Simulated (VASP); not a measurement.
# C: X-ray absorption at a core edge

C, P6_3/mmc (no. 194), 72 atoms in the cell. PBE, X-ray absorption, initial state without a core hole; PAW potentials C_GW (PBE set).

Element with the hole: C; Shell: 1s; Excited electron: none; Cell repeated: 3 × 3 × 2.

## Input

INCAR:
```
ALGO = Normal ; CH_AMPLIFICATION = 720.0
CH_LSPEC = T ; CH_NEDOS = 2000
CH_SIGMA = 0.3 ; CLL = 0
CLN = 1 ; CLNT = 1
CLZ = 1 ; EDIFF = 1E-5
ENCUT = 450 ; GGA = PE
ICORELEVEL = 1 ; ISMEAR = 0
LASPH = T ; LCHARG = F
LREAL = Auto ; LWAVE = F
NBANDS = 382 ; NELM = 120
PREC = Normal ; SIGMA = 0.1
```

KPOINTS:
```
k-points
0
Gamma
  3 3 2
```

POSCAR:
```
C
1.0
    7.5663000000      0.0000000000      0.0000000000
   -3.7831500000      6.5526080127      0.0000000000
    0.0000000000      0.0000000000      8.2372000000
C C
1 71
Direct
    0.2222222222      0.1111111111      0.4687500000
    0.2222222222      0.1111111111      0.9687500000
    0.2222222222      0.4444444444      0.4687500000
    0.2222222222      0.4444444444      0.9687500000
    0.2222222222      0.7777777778      0.4687500000
    0.2222222222      0.7777777778      0.9687500000
    0.5555555556      0.1111111111      0.4687500000
    0.5555555556      0.1111111111      0.9687500000
    0.5555555556      0.4444444444      0.4687500000
    0.5555555556      0.4444444444      0.9687500000
    0.5555555556      0.7777777778      0.4687500000
    0.5555555556      0.7777777778      0.9687500000
    0.8888888889      0.1111111111      0.4687500000
    0.8888888889      0.1111111111      0.9687500000
    0.8888888889      0.4444444444      0.4687500000
    0.8888888889      0.4444444444      0.9687500000
    0.8888888889      0.7777777778      0.4687500000
    0.8888888889      0.7777777778      0.9687500000
    0.1111111111      0.2222222222      0.2187500000
    0.1111111111      0.2222222222      0.7187500000
    0.1111111111      0.5555555556      0.2187500000
    0.1111111111      0.5555555556      0.7187500000
    0.1111111111      0.8888888889      0.2187500000
    0.1111111111      0.8888888889      0.7187500000
    0.4444444444      0.2222222222      0.2187500000
    0.4444444444      0.2222222222      0.7187500000
    0.4444444444      0.5555555556      0.2187500000
    0.4444444444      0.5555555556      0.7187500000
    0.4444444444      0.8888888889      0.2187500000
    0.4444444444      0.8888888889      0.7187500000
    0.7777777778      0.2222222222      0.2187500000
    0.7777777778      0.2222222222      0.7187500000
    0.7777777778      0.5555555556      0.2187500000
    0.7777777778      0.5555555556      0.7187500000
    0.7777777778      0.8888888889      0.2187500000
    0.7777777778      0.8888888889      0.7187500000
    0.2222222222      0.1111111111      0.2812500000
    0.2222222222      0.1111111111      0.7812500000
    0.2222222222      0.4444444444      0.2812500000
    0.2222222222      0.4444444444      0.7812500000
    0.2222222222      0.7777777778      0.2812500000
    0.2222222222      0.7777777778      0.7812500000
    0.5555555556      0.1111111111      0.2812500000
    0.5555555556      0.1111111111      0.7812500000
    0.5555555556      0.4444444444      0.2812500000
    0.5555555556      0.4444444444      0.7812500000
    0.5555555556      0.7777777778      0.2812500000
    0.5555555556      0.7777777778      0.7812500000
    0.8888888889      0.1111111111      0.2812500000
    0.8888888889      0.1111111111      0.7812500000
    0.8888888889      0.4444444444      0.2812500000
    0.8888888889      0.4444444444      0.7812500000
    0.8888888889      0.7777777778      0.2812500000
    0.8888888889      0.7777777778      0.7812500000
    0.1111111111      0.2222222222      0.0312500000
    0.1111111111      0.2222222222      0.5312500000
    0.1111111111      0.5555555556      0.0312500000
    0.1111111111      0.5555555556      0.5312500000
    0.1111111111      0.8888888889      0.0312500000
    0.1111111111      0.8888888889      0.5312500000
    0.4444444444      0.2222222222      0.0312500000
    0.4444444444      0.2222222222      0.5312500000
    0.4444444444      0.5555555556      0.0312500000
    0.4444444444      0.5555555556      0.5312500000
    0.4444444444      0.8888888889      0.0312500000
    0.4444444444      0.8888888889      0.5312500000
    0.7777777778      0.2222222222      0.0312500000
    0.7777777778      0.2222222222      0.5312500000
    0.7777777778      0.5555555556      0.0312500000
    0.7777777778      0.5555555556      0.5312500000
    0.7777777778      0.8888888889      0.0312500000
    0.7777777778      0.8888888889      0.5312500000
```

Commands:
```
cat potpaw_PBE.64/C_GW/POTCAR potpaw_PBE.64/C_GW/POTCAR > POTCAR
mpirun -np 4 vasp_std > vasp.out
```

## Result

- Onset on the program's own scale (eV): 288.9
- Main peak above the onset (eV): 9.7

Peaks of the broadened spectrum:

| Above the onset (eV) | Height relative to the largest peak |
|---|---|
| 2.1 | 0.80 |
| 4.0 | 0.89 |
| 5.5 | 0.84 |
| 9.7 | 1.00 |
| 11.8 | 0.75 |
| 15.1 | 0.68 |
| 18.5 | 0.62 |

Spectrum, largest value 1:

| Energy from the onset (eV) | Intensity |
|---|---|
| -3 | 0.00 |
| -2 | 0.02 |
| -1 | 0.14 |
| 0 | 0.40 |
| 1 | 0.64 |
| 2 | 0.80 |
| 3 | 0.80 |
| 4 | 0.89 |
| 5 | 0.82 |
| 6 | 0.80 |
| 7 | 0.58 |
| 8 | 0.73 |
| 9 | 0.92 |
| 10 | 0.97 |
| 11 | 0.77 |
| 12 | 0.75 |
| 13 | 0.60 |
| 14 | 0.60 |
| 15 | 0.68 |
| 16 | 0.57 |
| 17 | 0.40 |
| 18 | 0.58 |
| 19 | 0.59 |
| 20 | 0.44 |

The onset is where the spectrum, broadened by 0.6 eV, first reaches half the height of its first peak; its absolute energy rests on the level of a frozen core, so only differences between like runs count.

VASP 6.6.1 took 162 s on 4 cores (AMD EPYC 9R45 (Zen 5)), a shared host.
